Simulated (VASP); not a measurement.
# Lattice of CuBiSeO across functionals and dispersion corrections

Aim: relax CuBiSeO at several levels and hold each cell against experiment. The levels: LDA, r2SCAN, r2SCAN + rVV10, r2SCAN + D4, optB86b-vdW and rev-vdW-DF2. The start is a computed cell from the Materials Project.

Calculated with VASP 6.6.1; LDA; plane waves and PAW (Cu, Bi_d, Se, O), in the first sound run; inputs show where later runs differ.

Experimental background.

“Investigation of Cu-site disorder in undoped and doped BiCuSeO” (2023, arxiv:2304.00110) reports for BiCuSeO, tetragonal layered, LaFeAsO-type, by powder XRD, Rietveld refinement (undoped polycrystalline powder from solid state reaction, 298 K): lattice constant a (a of tetragonal cell, undoped) 3.928 ± 0.004 Å; lattice constant c (c of tetragonal cell, undoped) 8.931 ± 0.009 Å.

This is a report of a sequence of runs, with most program output left out.

### Step 1. The starting structure

Before any relaxation, the start is as follows. Symmetry: P4/nmm, No. 129, tetragonal system. The conventional cell has a = 3.950 Å, b = 3.950 Å, c = 9.068 Å, α = 90.00°, β = 90.00°, γ = 90.00°. Nearest to Cu lie 4 Se at 2.52 Å and 4 Cu at 2.79 Å. Bi has 4 O at 2.35 Å and 4 Se at 3.27 Å nearest. Nearest to Se lie 4 Cu at 2.52 Å and 4 Bi at 3.27 Å. Nearest to O lie 4 Bi at 2.35 Å. Farther neighbours and most contacts between anions are not listed.

### Step 2. Relaxation with LDA

Properties are meant for the cell that this level of theory prefers, so cell and atoms are relaxed first (ISIF = 3) until forces and stress are small; EDIFFG sets the threshold. LDA, the lowest rung, knows the local density alone.

File INCAR:

```
SYSTEM = CuBiSeO
PREC = Accurate
ENCUT = 560
EDIFF = 1E-06
NELM = 100
ISMEAR = -1
SIGMA = 0.05
LREAL = .FALSE.
ALGO = Normal
GGA = CA
NBANDS = 47
LASPH = .TRUE.
LORBIT = 11
LWAVE = .FALSE.
LCHARG = .FALSE.
KPAR = 4
NCORE = 2
IBRION = 2
NSW = 60
ISIF = 3
EDIFFG = -0.01
```

File POSCAR:

```
CuBiSeO
1.0
    3.9497130000      0.0000000000      0.0000000000
    0.0000000000      3.9497130000      0.0000000000
    0.0000000000      0.0000000000      9.0675050000
Cu Bi Se O
2 2 2 2
Direct
    0.0000000000      0.0000000000      0.5000000000
    0.5000000000      0.5000000000      0.5000000000
    0.0000000000      0.5000000000      0.8601790000
    0.5000000000      0.0000000000      0.1398210000
    0.5000000000      0.0000000000      0.6728240000
    0.0000000000      0.5000000000      0.3271760000
    0.5000000000      0.5000000000      0.0000000000
    0.0000000000      0.0000000000      0.0000000000
```

File KPOINTS:

```
Automatic mesh
0
Gamma
5 5 2
0 0 0
```

Potentials, in the order of the species: Cu, Bi_d, Se and O (PBE family, release 64).

On the command line:

```sh
> mpirun -np 8 vasp_std
```

Elapsed: 2.2 min, on 8 MPI ranks of Intel Xeon Platinum 8259CL at 2.50GHz (Skylake/Cascade Lake), shared host; peak memory 1.6 GiB; 17 min of CPU time.

The gap is read on the k-mesh alone, so it is an upper bound where the band edges lie off the mesh. The PAW data sets were made with PBE, though LDA sets exist; this is a small mismatch. The run keeps the 16 symmetry operations of its start, so it cannot find a distortion of lower symmetry.

Step by step:

```
step  energy less that of the first step (eV)  largest force (eV/Å)  pressure (GPa)  volume (Å³)
   1                                   0.0000                0.3558           -6.62       141.46
   2                                  -0.0453                1.3447            6.60       127.01
   3                                  -0.1838                0.4965           -0.31       133.41
   4                                  -0.1838                0.5163           -0.16       133.25
   5                                  -0.2003                0.2114            0.02       132.32
   6                                  -0.2033                0.0576            0.08       131.71
   7                                  -0.2033                0.0576            0.14       131.74
   8                                  -0.2041                0.0273           -0.15       132.00
   9                                  -0.2041                0.0448           -0.36       132.13
  10                                  -0.2045                0.0309           -0.29       132.04
  11                                  -0.2049                0.0244           -0.19       131.88
  12                                  -0.2050                0.0115           -0.09       131.74
  13                                  -0.2050                0.0199            0.04       131.63
  14                                  -0.2050                0.0157            0.02       131.67
  15                                  -0.2050                0.0127           -0.01       131.70
  16                                  -0.2050                0.0143           -0.02       131.69
  17                                  -0.2050                0.0154           -0.01       131.68
  18                                  -0.2050                0.0159            0.11       131.67
  19                                  -0.2050                0.0082           -0.08       131.77
  20                                  -0.2050                0.0070           -0.07       131.73
```

```
conventional cell, symmetrised  before  after  change
                         a (Å)   3.950  3.867  -2.1 %
                         b (Å)   3.950  3.867  -2.1 %
                         c (Å)   9.068  8.809  -2.8 %
              volume (Å³/atom)   17.68  16.47  -6.9 %
```

The atoms that moved most (Å, as changes of fractional coordinates times the final cell):

```
atom     dx     dy      dz  length
 Bi3  0.000  0.000  -0.028   0.028
 Bi4  0.000  0.000   0.028   0.028
```

The relaxed structure:

```xyz
8
Lattice="3.8670 0.0000 0.0000 0.0000 3.8670 0.0000 0.0000 0.0000 8.8092" Properties=species:S:1:pos:R:3 pbc="T T T"
Cu    0.0000    0.0000    4.4046
Cu    1.9335    1.9335    4.4046
Bi    0.0000    1.9335    7.5498
Bi    1.9335    0.0000    1.2594
Se    1.9335    0.0000    5.9289
Se    0.0000    1.9335    2.8803
O     1.9335    1.9335    0.0000
O     0.0000    0.0000    0.0000
```

A gap read on the k-mesh alone can miss the band edges.

Numbers from this step:

```yaml
electrons: 76
bands: 47
irreducible_k_points: 12
symmetry_operations: 16
free_energy_toten: -44.01 eV
energy_at_zero_smearing: -44.01 eV
fermi_energy: 7.548 eV
pressure: -0.06634 GPa
metallic: no
valence_top_at_k: 0.2, 0.2, 0
conduction_bottom_at_k: 0, 0, 0.5
least_direct_gap_at_k: 0, 0, 0.5
scf_cycles_over_all_ionic_steps: 140
gap_on_the_k_mesh: 0.3499 eV
least_direct_gap_on_the_k_mesh: 0.4083 eV
```

It ends with a largest force of 0.007 eV/Å and a pressure of -0.07 GPa. The conventional cell has a = 3.867 and c = 8.809 Å.

### Step 3. Relaxation with r2SCAN

This step: r2SCAN; plane waves and PAW (Cu, Bi_d, Se, O) (VASP 6.6.1).

r2SCAN adds the kinetic-energy density, costs more than a GGA and is run with LASPH.

Changes to INCAR since step 2:

```diff
@@ -9,5 +9,5 @@
 ALGO = Normal
-GGA = CA
+METAGGA = R2SCAN
+LASPH = .TRUE.
 NBANDS = 47
-LASPH = .TRUE.
 LORBIT = 11
```

POSCAR is that of step 2.

KPOINTS is that of step 2.

On the command line:

```sh
> mpirun -np 8 vasp_std
```

It took 3.4 min on 8 MPI ranks; peak memory 1.8 GiB; 27 min of CPU time.

The PAW data sets were made with PBE, which is usual practice but a small mismatch for other functionals.

Relaxation path:

```
step  energy less that of the first step (eV)  largest force (eV/Å)  pressure (GPa)  volume (Å³)
   1                                   0.0000                0.2489           -2.07       141.46
   2                                  -0.0036                0.3689            1.85       136.82
   3                                  -0.0183                0.0685           -0.08       138.98
   4                                  -0.0183                0.0760           -0.03       138.93
   5                                  -0.0187                0.0283            0.00       138.76
   6                                  -0.0188                0.0128            0.03       138.67
   7                                  -0.0188                0.0055           -0.04       138.74
```

```
conventional cell, symmetrised  before  after  change
                         a (Å)   3.950  3.923  -0.7 %
                         b (Å)   3.950  3.923  -0.7 %
                         c (Å)   9.068  9.017  -0.6 %
              volume (Å³/atom)   17.68  17.34  -1.9 %
```

Final coordinates:

```cif
data_structure
_symmetry_space_group_name_H-M 'P 1'
_symmetry_Int_Tables_number 1
_cell_length_a 3.9225
_cell_length_b 3.9225
_cell_length_c 9.0170
_cell_angle_alpha 90.000
_cell_angle_beta 90.000
_cell_angle_gamma 90.000
_cell_volume 138.74
loop_
_atom_site_label
_atom_site_type_symbol
_atom_site_fract_x
_atom_site_fract_y
_atom_site_fract_z
_atom_site_occupancy
Cu1 Cu 0.00000 0.00000 0.50000 1
Cu2 Cu 0.50000 0.50000 0.50000 1
Bi3 Bi 0.00000 0.50000 0.86034 1
Bi4 Bi 0.50000 0.00000 0.13966 1
Se5 Se 0.50000 0.00000 0.67282 1
Se6 Se 0.00000 0.50000 0.32718 1
O7 O 0.50000 0.50000 0.00000 1
O8 O 0.00000 0.00000 0.00000 1
```

Numbers from this step:

```yaml
free_energy_toten: -185.0560 eV
energy_at_zero_smearing: -185.0558 eV
fermi_energy: 7.256 eV
pressure: -0.03854 GPa
valence_top_at_k: 0.2, 0, 0.5
scf_cycles_over_all_ionic_steps: 66
gap_on_the_k_mesh: 0.601 eV
least_direct_gap_on_the_k_mesh: 0.6303 eV
```

It ends at 17.34 Å³/atom, -1.9 % from the start, with -0.04 GPa left. The conventional cell has a = 3.923 and c = 9.017 Å.

### Step 4. Relaxation with r2SCAN + rVV10

This step: r2SCAN with rVV10; plane waves and PAW (Cu, Bi_d, Se, O) (VASP 6.6.1).

LUSE_VDW switches on a nonlocal correlation term for dispersion.

Changes to INCAR since step 3:

```diff
@@ -10,2 +10,6 @@
 METAGGA = R2SCAN
+LUSE_VDW = .TRUE.
+IVDW_NL = 2
+BPARAM = 11.95
+CPARAM = 0.0093
 LASPH = .TRUE.
```

POSCAR is that of step 3.

KPOINTS is that of step 3.

On the command line:

```sh
> mpirun -np 8 vasp_std
```

Wall time 9.4 min (8 MPI ranks); peak memory 2.8 GiB.

The steps of the relaxation:

```
step  energy less that of the first step (eV)  largest force (eV/Å)  pressure (GPa)  volume (Å³)
   1                                   0.0000                0.2378           -3.16       141.46
   2                                  -0.0102                0.5942            2.78       134.44
   3                                  -0.0409                0.1938           -0.13       137.62
   4                                  -0.0439                0.0669           -0.09       137.20
   5                                  -0.0445                0.0310           -0.02       136.87
   6                                  -0.0445                0.0329           -0.01       136.90
   7                                  -0.0448                0.0180            0.03       136.84
   8                                  -0.0449                0.0039            0.02       136.78
```

```
conventional cell, symmetrised  before  after  change
                         a (Å)   3.950  3.909  -1.0 %
                         b (Å)   3.950  3.909  -1.0 %
                         c (Å)   9.068  8.952  -1.3 %
              volume (Å³/atom)   17.68  17.10  -3.3 %
```

The relaxed structure:

```cif
data_structure
_symmetry_space_group_name_H-M 'P 1'
_symmetry_Int_Tables_number 1
_cell_length_a 3.9089
_cell_length_b 3.9089
_cell_length_c 8.9517
_cell_angle_alpha 90.000
_cell_angle_beta 90.000
_cell_angle_gamma 90.000
_cell_volume 136.78
loop_
_atom_site_label
_atom_site_type_symbol
_atom_site_fract_x
_atom_site_fract_y
_atom_site_fract_z
_atom_site_occupancy
Cu1 Cu 0.00000 0.00000 0.50000 1
Cu2 Cu 0.50000 0.50000 0.50000 1
Bi3 Bi 0.00000 0.50000 0.85934 1
Bi4 Bi 0.50000 0.00000 0.14066 1
Se5 Se 0.50000 0.00000 0.67378 1
Se6 Se 0.00000 0.50000 0.32622 1
O7 O 0.50000 0.50000 0.00000 1
O8 O 0.00000 0.00000 0.00000 1
```

It ends at 17.10 Å³/atom, -3.3 % from the start, with 0.02 GPa left. The conventional cell has a = 3.909 and c = 8.952 Å. Against plain r2SCAN, the dispersion term moves a by -0.3 % and c by -0.7 %.

### Step 5. Relaxation with r2SCAN + D4

This step: r2SCAN with D4; plane waves and PAW (Cu, Bi_d, Se, O) (VASP 6.6.1).

A dispersion term adds the long-range attraction that semilocal functionals lack. D4 lets the coefficients depend on atomic charges too.

Changes to INCAR since step 4:

```diff
@@ -10,6 +10,7 @@
 METAGGA = R2SCAN
-LUSE_VDW = .TRUE.
-IVDW_NL = 2
-BPARAM = 11.95
-CPARAM = 0.0093
+IVDW = 13
+VDW_S6 = 1
+VDW_S8 = 0.6018749
+VDW_A1 = 0.51559235
+VDW_A2 = 5.77342911
 LASPH = .TRUE.
```

POSCAR is that of step 4.

KPOINTS is that of step 4.

On the command line:

```sh
> mpirun -np 8 vasp_std
```

Wall time 4 min (8 MPI ranks); peak memory 1.8 GiB; 32 min of CPU time.

Relaxation path:

```
step  energy less that of the first step (eV)  largest force (eV/Å)  pressure (GPa)  volume (Å³)
   1                                   0.0000                0.2533           -3.25       141.46
   2                                  -0.0106                0.6121            2.88       134.24
   3                                  -0.0434                0.1939           -0.14       137.52
   4                                  -0.0462                0.0663           -0.09       137.10
   5                                  -0.0467                0.0287           -0.03       136.82
   6                                  -0.0470                0.0181            0.07       136.70
   7                                  -0.0470                0.0110            0.12       136.63
   8                                  -0.0471                0.0078           -0.06       136.78
```

```
conventional cell, symmetrised  before  after  change
                         a (Å)   3.950  3.909  -1.0 %
                         b (Å)   3.950  3.909  -1.0 %
                         c (Å)   9.068  8.950  -1.3 %
              volume (Å³/atom)   17.68  17.10  -3.3 %
```

Final coordinates:

```xyz
8
Lattice="3.9094 0.0000 0.0000 0.0000 3.9094 0.0000 0.0000 0.0000 8.9495" Properties=species:S:1:pos:R:3 pbc="T T T"
Cu    0.0000    0.0000    4.4748
Cu    1.9547    1.9547    4.4748
Bi    0.0000    1.9547    7.6908
Bi    1.9547    0.0000    1.2587
Se    1.9547    0.0000    6.0287
Se    0.0000    1.9547    2.9208
O     1.9547    1.9547    0.0000
O     0.0000    0.0000    0.0000
```

It ends at 17.10 Å³/atom, -3.3 % from the start, with -0.06 GPa left. The conventional cell has a = 3.909 and c = 8.950 Å. Against plain r2SCAN, the dispersion term moves a by -0.3 % and c by -0.7 %.

### Step 6. Relaxation with optB86b-vdW

This step: optB86b-vdW; plane waves and PAW (Cu, Bi_d, Se, O) (VASP 6.6.1).

optB86b-vdW pairs nonlocal correlation with a less repulsive exchange of B86b form.

Changes to INCAR since step 5:

```diff
@@ -9,8 +9,7 @@
 ALGO = Normal
-METAGGA = R2SCAN
-IVDW = 13
-VDW_S6 = 1
-VDW_S8 = 0.6018749
-VDW_A1 = 0.51559235
-VDW_A2 = 5.77342911
+GGA = MK
+AGGAC = 0
+LUSE_VDW = .TRUE.
+PARAM1 = 0.1234
+PARAM2 = 1
 LASPH = .TRUE.
```

POSCAR is that of step 5.

KPOINTS is that of step 5.

On the command line:

```sh
> mpirun -np 8 vasp_std
```

Run time: 9.3 min. Hardware: 8 MPI ranks; peak memory 3.3 GiB.

It ends at 17.31 Å³/atom, -2.1 % from the start, with 0.05 GPa left. The conventional cell has a = 3.930 and c = 8.964 Å.

### Step 7. Relaxation with rev-vdW-DF2

This step: rev-vdW-DF2; plane waves and PAW (Cu, Bi_d, Se, O) (VASP 6.6.1).

rev-vdW-DF2 revises the exchange of vdW-DF2 for solids.

Changes to INCAR since step 6:

```diff
@@ -13,3 +13,4 @@
 PARAM1 = 0.1234
-PARAM2 = 1
+PARAM2 = 0.711357
+ZAB_VDW = -1.8867
 LASPH = .TRUE.
```

POSCAR is that of step 6.

KPOINTS is that of step 6.

On the command line:

```sh
> mpirun -np 8 vasp_std
```

The job ended after 7.7 min (8 MPI ranks; peak memory 3.3 GiB).

It ends at 17.40 Å³/atom, -1.6 % from the start, with 0.00 GPa left. The conventional cell has a = 3.935 and c = 8.989 Å.

### Step 8. The cells as a table

This step: relaxed cells at several levels; plane waves and PAW (VASP 6.6.1).

This step runs nothing: it gathers the runs above.

Lengths are those of the conventional cell; cost is the wall time of each run, as given at its step, times its ranks, without the set-up around it. Results by level, by row:

```
         level  volume (Å³/atom)  change from the start (%)  a (Å)  c (Å)  cost (core minutes)
           LDA             16.47                       -6.9  3.867  8.809                 17.6
        r2SCAN             17.34                       -1.9  3.923  9.017                 26.8
r2SCAN + rVV10              17.1                       -3.3  3.909  8.952                 75.2
   r2SCAN + D4              17.1                       -3.3  3.909   8.95                   32
   optB86b-vdW             17.31                       -2.1   3.93  8.964                 74.1
   rev-vdW-DF2              17.4                       -1.6  3.935  8.989                 61.6
```

### Step 9. Outcome

```json
{"volume, LDA": "16.47 Å³/atom", "volume, r2SCAN": "17.34 Å³/atom", "volume, r2SCAN + rVV10": "17.10 Å³/atom", "volume, r2SCAN + D4": "17.10 Å³/atom", "volume, optB86b-vdW": "17.31 Å³/atom", "volume, rev-vdW-DF2": "17.40 Å³/atom"}
```

In words: For CuBiSeO the levels give volumes between 16.47 Å³/atom (LDA) and 17.40 Å³/atom (rev-vdW-DF2), a spread of 5.7 %, while the cost of the finished runs spans a factor of 4.3. Within 1 % of experiment on every length: r2SCAN, r2SCAN + rVV10, r2SCAN + D4, optB86b-vdW and rev-vdW-DF2. The nearest, optB86b-vdW, took 2.8 times the core time of r2SCAN and lowers the largest miss from 0.96 to 0.37 %. Thermal and zero-point expansion, often some tenths of a per cent in length, bear on this order: with the measured lengths lowered by an assumed 0.4 % the nearest becomes r2SCAN + D4. The costs hold the number of ionic steps as well as the price of the functional. Adding rVV10 to r2SCAN changes the volume by -1.4 % (a by -0.3 % and c by -0.7 %). Adding D4 to r2SCAN changes the volume by -1.4 % (a by -0.3 % and c by -0.7 %). Within 0.02 Å all end in space group P4/nmm; the runs can't lower the symmetry of the start. Spin-orbit coupling is left out. Each is a single relaxation on the plane waves of the start cell, so larger changes of volume carry a basis-set error that was not tested here.

Computed beside measured:

| quantity | measured | LDA | r2SCAN | r2SCAN + rVV10 | r2SCAN + D4 | optB86b-vdW | rev-vdW-DF2 |
| --- | --- | --- | --- | --- | --- | --- | --- |
| lattice constant a (Å) | 3.928 | 3.867 (-1.6 %) | 3.923 (-0.1 %) | 3.909 (-0.5 %) | 3.909 (-0.5 %) | 3.930 (+0.1 %) | 3.935 (+0.2 %) |
| lattice constant c (Å) | 8.931 | 8.809 (-1.4 %) | 9.017 (+1.0 %) | 8.952 (+0.2 %) | 8.950 (+0.2 %) | 8.964 (+0.4 %) | 8.989 (+0.6 %) |

Measured values from arxiv:2304.00110 (2023).

**Verdict.** For the lattice constant a, of the levels listed nearest comes optB86b-vdW (+0.1 %, good agreement) and farthest LDA (-1.6 %, a clear miss). For the lattice constant c, of the levels listed nearest comes r2SCAN + D4 (+0.2 %, good agreement) and farthest LDA (-1.4 %, fair agreement). The grades are ours: good and fair within 0.7 and 1.5 % for the lattice constant a and 0.8 and 2 % for the lattice constant c. For lattice constants the calculation has a static lattice, without zero-point motion or thermal expansion (measured at up to 298 K).

[Lines on the potential files, build, host, timing and source positions are cut from VASP's logs without a mark.]

[Logs are printed without paths, hosts, clocks, repeated set-up lines and the standing remarks that a program may print on its own settings, such as how far it seeks lower states.]

[Hosts, paths, dates, database ids (printed as entryN), source tags and the programs' standing remarks are cut or masked in the printed files.]

[A measured line is paired with the nearest computed mode of its activity, which favours agreement.]

[In band tables of VASP the shares of atoms and orbitals are scaled to a sum of 1 inside the atoms' spheres.]
